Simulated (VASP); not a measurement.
# MnAs: magnetic orders

Wanted: the lowest of several collinear orders of MnAs. The start is a cell from a database of measured crystal structures.

Calculated with VASP 6.6.1; LDA, DFT+U (Mn d 3 eV), spin-polarised, from parallel moments; plane waves and PAW (As, Mn), in the first sound run; inputs show where later runs differ.

Report form: the programs' logs are mostly left out.

The database entry behind the starting cell differs from later determinations by our own check (0.1 to 0.3 % short, probably kX units), so it need not match the best structure at ambient conditions.

## 1. Set-up

Symmetry: P6_3/mmc, No. 194, hexagonal system. Conventional cell: a = 3.710 Å, b = 3.710 Å, c = 5.691 Å, α = 90.00°, β = 90.00°, γ = 120.00°. Nearest to As lie 6 Mn at 2.57 Å. Mn has 6 As at 2.57 Å and 2 Mn at 2.85 Å nearest. Farther neighbours are not listed.

As a file:

```xyz
8
Lattice="7.4200 0.0000 0.0000 -1.8550 3.2130 0.0000 0.0000 0.0000 5.6910" Properties=species:S:1:pos:R:3 pbc="T T T"
As    1.8550    1.0710    4.2683
As    5.5650    1.0710    4.2683
As    0.0000    2.1420    1.4227
As    3.7100    2.1420    1.4227
Mn    0.0000    0.0000    2.8455
Mn    3.7100    0.0000    2.8455
Mn    0.0000    0.0000    0.0000
Mn    3.7100    0.0000    0.0000
```

## 2. Magnetic order, start order fm, signs ++++

Each run starts from other signs of the moments at the same geometry and cutoff; gentle mixing helps it keep them. Any wave vector in a name is a fraction of the reciprocal vectors of the first cell as typed.

INCAR

```
SYSTEM = MnAs
PREC = Accurate
ENCUT = 350
EDIFF = 1E-06
NELM = 150
ISMEAR = 0
SIGMA = 0.05
LREAL = .FALSE.
ALGO = Normal
GGA = CA
NBANDS = 38
ISPIN = 2
MAGMOM = 0 0 0 0 4 4 4 4
LDAU = .TRUE.
LDAUTYPE = 2
LDAUL = -1 2
LDAUU = 0 3
LDAUJ = 0 0
LDAUPRINT = 1
LASPH = .TRUE.
LMAXMIX = 4
LORBIT = 11
LWAVE = .FALSE.
LCHARG = .TRUE.
AMIX = 0.2
BMIX = 1E-04
AMIX_MAG = 0.8
BMIX_MAG = 1E-04
```

POSCAR

```
MnAs
1.0
    7.4200000000      0.0000000000      0.0000000000
   -1.8550000000      3.2129542480      0.0000000000
    0.0000000000      0.0000000000      5.6910000000
As Mn
4 4
Direct
    0.3333333334      0.3333333333      0.7500000000
    0.8333333333      0.3333333333      0.7500000000
    0.1666666666      0.6666666667      0.2500000000
    0.6666666666      0.6666666667      0.2500000000
    0.0000000000      0.0000000000      0.5000000000
    0.5000000000      0.0000000000      0.5000000000
    0.0000000000      0.0000000000      0.0000000000
    0.5000000000      0.0000000000      0.0000000000
```

KPOINTS

```
Automatic mesh
0
Gamma
5 5 3
0 0 0
```

Potentials, in the order of the species: As and Mn (LDA family, release 64).

Launch:

```bash
> mpirun -np 1 vasp_std
```

The job ended after 71 s (1 MPI rank of AMD EPYC 9R45, shared host; peak memory 0.19 GiB).

The magnetic state follows from one typed start and may not be the lowest. The k-mesh is coarse for a metal. A U on the itinerant d states of such a compound is hard to justify; it moves the bands at the Fermi level and favours large moments. The data set Mn keeps the semicore shell frozen, which is cheaper and a little less accurate.

Numbers from this step:

| Quantity | Value |
| --- | --- |
| electronic steps | 16 |
| electrons | 48 |
| free energy (TOTEN) | -54.0897 eV |
| energy at zero smearing | -54.0886 eV |
| Fermi energy | 5.832 eV |
| moment of the cell, from the last line of the log | 14.88 μB |
| metallic | yes |

Spin moment in the PAW sphere by atom:

| atom | spin moment in the PAW sphere (μB) |
| --- | --- |
| As1 | -0.16 |
| As2 | -0.16 |
| As3 | -0.16 |
| As4 | -0.16 |
| Mn5 | 3.83 |
| Mn6 | 3.83 |
| Mn7 | 3.83 |
| Mn8 | 3.83 |

Spin density in the ac plane at fractional y = 0.000, with atoms of Mn within 0.2 Å of it.

Values in e/Å³, 9 rows by 16 columns, each cell a mean:
```
2.4 0.8 0.1 0.0 0.0 0.0 0.3 1.7 2.4 0.8 0.1 0.0 0.0 0.0 0.3 1.7
0.1 0.1 0.0 0.0 0.0 0.0 0.0 0.1 0.1 0.1 0.0 0.0 0.0 0.0 0.0 0.1
0.1 0.0 0.0 0.0 0.0 0.0 0.0 0.1 0.1 0.0 0.0 0.0 0.0 0.0 0.0 0.1
1.7 0.5 0.1 0.0 0.0 0.0 0.2 1.2 1.7 0.5 0.1 0.0 0.0 0.0 0.2 1.2
3.9 1.3 0.1 0.0 0.0 0.1 0.5 2.8 3.9 1.3 0.1 0.0 0.0 0.1 0.5 2.8
0.8 0.3 0.0 0.0 0.0 0.0 0.1 0.6 0.8 0.3 0.0 0.0 0.0 0.0 0.1 0.6
0.0 0.0 0.0 0.0 0.0 0.0 0.0 0.0 0.0 0.0 0.0 0.0 0.0 0.0 0.0 0.0
0.4 0.1 0.0 0.0 0.0 0.0 0.1 0.3 0.4 0.1 0.0 0.0 0.0 0.0 0.1 0.3
3.5 1.1 0.1 0.0 0.0 0.0 0.5 2.5 3.5 1.1 0.1 0.0 0.0 0.0 0.5 2.5
```
Columns run along a (7.4 Å), rows up along c (5.7 Å). Atoms in or near the plane, at fractional coordinates: Mn at (0.00, 0.50), Mn at (0.50, 0.50), Mn at (0.00, 0.00), Mn at (0.50, 0.00).

Valence density in the ac plane at fractional y = 0.000, with atoms of Mn within 0.2 Å of it. It is the smooth field of the valence electrons, not physical close to the nuclei.

Ten even steps from '0' (0.1 e/Å³) to '9' (5.7 e/Å³), each cell a mean:
```
730000000376200000015
210000000121000000001
000000000000000000000
000000000000000000000
000000000000000000000
100000000010000000000
520000000254100000014
951000000497200000027
730000000376200000015
210000000121000000001
000000000000000000000
000000000000000000000
000000000000000000000
100000000010000000000
520000000254100000013
951000000497200000027
```
Columns run along a (7.4 Å), rows up along c (5.7 Å). Atoms in or near the plane, at fractional coordinates: Mn at (0.00, 0.50), Mn at (0.50, 0.50), Mn at (0.00, 0.00), Mn at (0.50, 0.00).

The largest moment at the end is 3.83 μB, and the moments of the cell sum to 14.88 μB.

## 3. Magnetic order, start order AFM 1, signs +-+-

This step: LDA, DFT+U (Mn d 3 eV), spin-polarised, from moments of both signs; plane waves and PAW (As, Mn) (VASP 6.6.1).

Changes to INCAR since step 2:

```diff
@@ -12,3 +12,3 @@
 ISPIN = 2
-MAGMOM = 0 0 0 0 4 4 4 4
+MAGMOM = 0 0 0 0 4 -4 4 -4
 LDAU = .TRUE.
```

POSCAR is that of step 2.

KPOINTS is that of step 2.

Launch:

```bash
> mpirun -np 1 vasp_std
```

Run time: 79 s. Hardware: 1 MPI rank; peak memory 0.19 GiB.

This step gave:

- electronic steps: 15
- free energy (TOTEN): -53.4793 eV
- energy at zero smearing: -53.4762 eV
- Fermi energy: 5.675 eV

Spin moment in the PAW sphere by atom:

| atom | spin moment in the PAW sphere (μB) |
| --- | --- |
| As1 | 0.01 |
| As2 | -0.01 |
| As3 | -0.01 |
| As4 | 0.01 |
| Mn5 | 3.75 |
| Mn6 | -3.75 |
| Mn7 | 3.75 |
| Mn8 | -3.75 |

Spin density in the ac plane at fractional y = 0.000, with atoms of Mn within 0.2 Å of it.

Ten even steps from '_' (-4.4 e/Å³) to '@' (4.5 e/Å³), each cell a mean:
```
%%**++++==========--....--========++++++##
**++++++============--==============++++++
++++++================================++++
++==========++==========================++
++++==================================++++
++++++==============================++++++
##**++++==========--::::==========++++++##
@@##++++==========::__..--========++++**%%
%%**++++==========--....--========++++++##
**++++++============----============++++++
++++++================================++++
++==========================++==========++
++++==================================++++
++++++==============================++++++
##**++++==========--::::============++++**
@@##++++==========::____--========++++**%%
```
Columns run along a (7.4 Å), rows up along c (5.7 Å). Atoms in or near the plane, at fractional coordinates: Mn at (0.00, 0.50), Mn at (0.50, 0.50), Mn at (0.00, 0.00), Mn at (0.50, 0.00).

Valence density in the ac plane at fractional y = 0.000, with atoms of Mn within 0.2 Å of it. It is the smooth field of the valence electrons, not physical close to the nuclei.

Ten even steps from '_' (0.1 e/Å³) to '@' (5.7 e/Å³), each cell a mean:
```
##--______________--##**::____________..++
::..______________..::..________________..
__________________________________________
__________________________________________
__________________________________________
..__________________..____________________
++::______________::++==..____________..==
@@++..____________==@@##::____________::##
##--______________--##**::____________..++
::..______________..::..________________..
__________________________________________
__________________________________________
__________________________________________
..__________________..____________________
++::______________::++==..____________..--
@@++..____________==@@##::____________::##
```
Columns run along a (7.4 Å), rows up along c (5.7 Å). Atoms in or near the plane, at fractional coordinates: Mn at (0.00, 0.50), Mn at (0.50, 0.50), Mn at (0.00, 0.00), Mn at (0.50, 0.00).

The largest moment at the end is 3.75 μB, and the moments of the cell sum to 0.00 μB.

## 4. Magnetic order, start order AFM 2, signs ++--

Changes to INCAR since step 3:

```diff
@@ -12,3 +12,3 @@
 ISPIN = 2
-MAGMOM = 0 0 0 0 4 -4 4 -4
+MAGMOM = 0 0 0 0 4 4 -4 -4
 LDAU = .TRUE.
@@ -23,3 +23,3 @@
 LWAVE = .FALSE.
-LCHARG = .TRUE.
+LCHARG = .FALSE.
 AMIX = 0.2
```

POSCAR is that of step 3.

KPOINTS is that of step 3.

Launch:

```bash
> mpirun -np 1 vasp_std
```

It took 92 s on 1 MPI rank; peak memory 0.18 GiB.

The largest moment at the end is 3.77 μB, and the moments of the cell sum to 0.00 μB.

## 5. Magnetic order, start order AFM 3, signs +--+

Changes to INCAR since step 4:

```diff
@@ -12,3 +12,3 @@
 ISPIN = 2
-MAGMOM = 0 0 0 0 4 4 -4 -4
+MAGMOM = 0 0 0 0 4 -4 -4 4
 LDAU = .TRUE.
```

POSCAR is that of step 4.

KPOINTS is that of step 4.

Launch:

```bash
> mpirun -np 1 vasp_std
```

Wall time 91 s (1 MPI rank); peak memory 0.19 GiB.

Spin moment in the PAW sphere by atom:

| atom | spin moment in the PAW sphere (μB) |
| --- | --- |
| As1 | 0.00 |
| As2 | 0.00 |
| As3 | 0.00 |
| As4 | 0.00 |
| Mn5 | 3.80 |
| Mn6 | -3.80 |
| Mn7 | -3.80 |
| Mn8 | 3.80 |

The largest moment at the end is 3.80 μB, and the moments of the cell sum to 0.00 μB.

## 6. Magnetic order, start order ferri 4, signs +++-

Changes to INCAR since step 5:

```diff
@@ -12,3 +12,3 @@
 ISPIN = 2
-MAGMOM = 0 0 0 0 4 -4 -4 4
+MAGMOM = 0 0 0 0 4 4 4 -4
 LDAU = .TRUE.
```

POSCAR is that of step 5.

KPOINTS is that of step 5.

Launch:

```bash
> mpirun -np 1 vasp_std
```

Wall time 2.2 min (1 MPI rank); peak memory 0.2 GiB.

The largest moment at the end is 3.84 μB, and the moments of the cell sum to 7.16 μB.

## 7. Side by side

Times are for 1 MPI rank of AMD EPYC 9R45, shared host. The runs compared:

| no. | start order | energy at zero smearing less the lowest (eV) | moment of the cell, from the last line of the log (μB) | time | memory (GiB) |
| --- | --- | --- | --- | --- | --- |
| 1 | fm | 0 | 14.88 | 71 s | 0.19 |
| 2 | afm 1 | 0.6125 | 0 | 79 s | 0.19 |
| 3 | afm 2 | 0.5850 | 0 | 92 s | 0.18 |
| 4 | afm 3 | 0.4022 | 0 | 91 s | 0.19 |
| 5 | ferri 4 | 0.3918 | 7.155 | 2.2 min | 0.2 |

## 8. No spin polarisation

This step: LDA, DFT+U (Mn d 3 eV), no spin polarisation; plane waves and PAW (As, Mn) (VASP 6.6.1).

A run without spin shows what magnetism as such gains.

Changes to INCAR since step 6:

```diff
@@ -10,5 +10,3 @@
 GGA = CA
-NBANDS = 38
-ISPIN = 2
-MAGMOM = 0 0 0 0 4 4 4 -4
+NBANDS = 32
 LDAU = .TRUE.
```

POSCAR is that of step 6.

KPOINTS is that of step 6.

Launch:

```bash
> mpirun -np 1 vasp_std
```

It took 77 s on 1 MPI rank; peak memory 0.15 GiB.

This run has no spin polarisation, although Mn can carry a moment. A U on the itinerant d states of such a compound is hard to justify; it moves the bands at the Fermi level.

Numbers from this step:

```
electronic steps        : 33
free energy (TOTEN)     : -45.69 eV
energy at zero smearing : -45.68 eV
Fermi energy            : 4.946 eV
```

Energy at zero smearing: -45.68111 eV.

## 9. Summary

This step: collinear magnetic orders, LDA, DFT+U (Mn d 3 eV); plane waves and PAW (VASP 6.6.1).

Derived from the runs above.

This step gave:

```yaml
mean_moment_in_the_lowest_run: 3.826 μB
nearest_neighbour_exchange: -1.427 meV
```

Orders, by row:

| order | signs | energy above the lowest (meV/magnetic atom) | total moment (μB) | mean moment on carriers (μB) | gap on the mesh (eV) | signs at the end, of the atoms given a moment |
| --- | --- | --- | --- | --- | --- | --- |
| fm | ++++ | 0 | 14.88 | 3.826 | 0 | ++++ |
| afm 1 | +-+- | 153.1 | 0 | 3.745 | 0 | +-+- |
| afm 2 | ++-- | 146.2 | 0 | 3.765 | 0 | ++-- |
| afm 3 | +--+ | 100.6 | 0 | 3.8 | 0 | +--+ |
| ferri 4 | +++- | 97.94 | 7.155 | 3.794 | 0 | +++- |
| nm |  | 2102 | 0 | 0 | 0 | - |

E = E0 - sum over pairs, each once, of J e_i.e_j with unit vectors; J > 0 favours parallel moments; fitted to the orders that kept their signs. Exchange, by row:

| pair | distance in the start cell (Å) | J (meV) |
| --- | --- | --- |
| Mn-Mn | 2.85 | -1.427 |
| Mn-Mn | 3.71 | 13.43 |
| Mn-Mn | 4.68 | 12.43 |

## 10. Magnetic order, other settings

This step: LDA, DFT+U (Mn d 3 eV), spin-polarised, from parallel moments; plane waves and PAW (As, Mn) (VASP 6.6.1).

The run is repeated with some settings moved, to see what they change.

INCAR

```
SYSTEM = MnAs
PREC = Accurate
ENCUT = 350
EDIFF = 1E-04
NELM = 120
ISMEAR = 0
SIGMA = 0.05
LREAL = .FALSE.
ALGO = Fast
GGA = CA
NBANDS = 46
ISPIN = 2
MAGMOM = 0 0 0 0 4 4 4 4
LDAU = .TRUE.
LDAUTYPE = 2
LDAUL = -1 2
LDAUU = 0 3
LDAUJ = 0 0
LDAUPRINT = 1
LASPH = .TRUE.
LMAXMIX = 4
LORBIT = 11
LWAVE = .FALSE.
LCHARG = .FALSE.
```

POSCAR is that of step 8.

KPOINTS

```
Automatic mesh
0
Monkhorst-Pack
5 5 3
0 0 0
```

Launch:

```bash
> mpirun -np 1 vasp_std
```

Run time: 71 s. Hardware: 1 MPI rank; peak memory 0.2 GiB.

Settings moved on purpose: EDIFF = 1E-04. The run ended without an error; the comparison shows what it cost.

Against the run that it repeats, NBANDS, ALGO and AMIX also differ.

The two runs compared:

| quantity | this run | the run it repeats | difference |
| --- | --- | --- | --- |
| energy at zero smearing (eV) | -54.089 | -54.089 | 2.1e-5 |
| free energy (TOTEN) (eV) | -54.090 | -54.090 | 1.9e-5 |
| Fermi energy (eV) | 5.8321 | 5.8324 | -3.0e-4 |
| moment of the cell, from the last line of the log (μB) | 14.879 | 14.882 | -0.00270 |
| electronic steps | 13 | 16 | -3 |

The energy stays within 0.1 meV an atom.

## 11. Results

```json
{
  "mean moment in the lowest run": "3.83 μB",
  "nearest-neighbour exchange": "-1.43 meV"
}
```

What this shows: The lowest run started as fm and holds 3.83 μB on average over the atoms that were given a moment; the next state, from ferri 4, lies 97.9 meV a magnetic atom higher. It ends with the signs ++++ and a net moment of 14.88 μB a cell: all moments parallel. The cell was not relaxed for each state; their pressures run from -2.8 to -1.1 GPa, which can move the order. The fit leaves 0.82 meV a magnetic atom unexplained; farther shells are lumped into these constants. On this k mesh the moments and energy differences of a metal are not converged, and no denser mesh was tried, so the order found is tentative. Only these collinear orders were tried, and their comparison leaves spin-orbit coupling out.

[Lines on the potential files, build, host, timing and source positions are cut from VASP's logs without a mark.]

[Logs are printed without paths, hosts, clocks, repeated set-up lines and the standing remarks that a program may print on its own settings, such as how far it seeks lower states.]

[Hosts, paths, dates, database ids (printed as entryN), source tags and the programs' standing remarks are cut or masked in the printed files.]

[Runs that stopped without an error message from VASP are left out.]

[In band tables of VASP the shares of atoms and orbitals are scaled to a sum of 1 inside the atoms' spheres.]
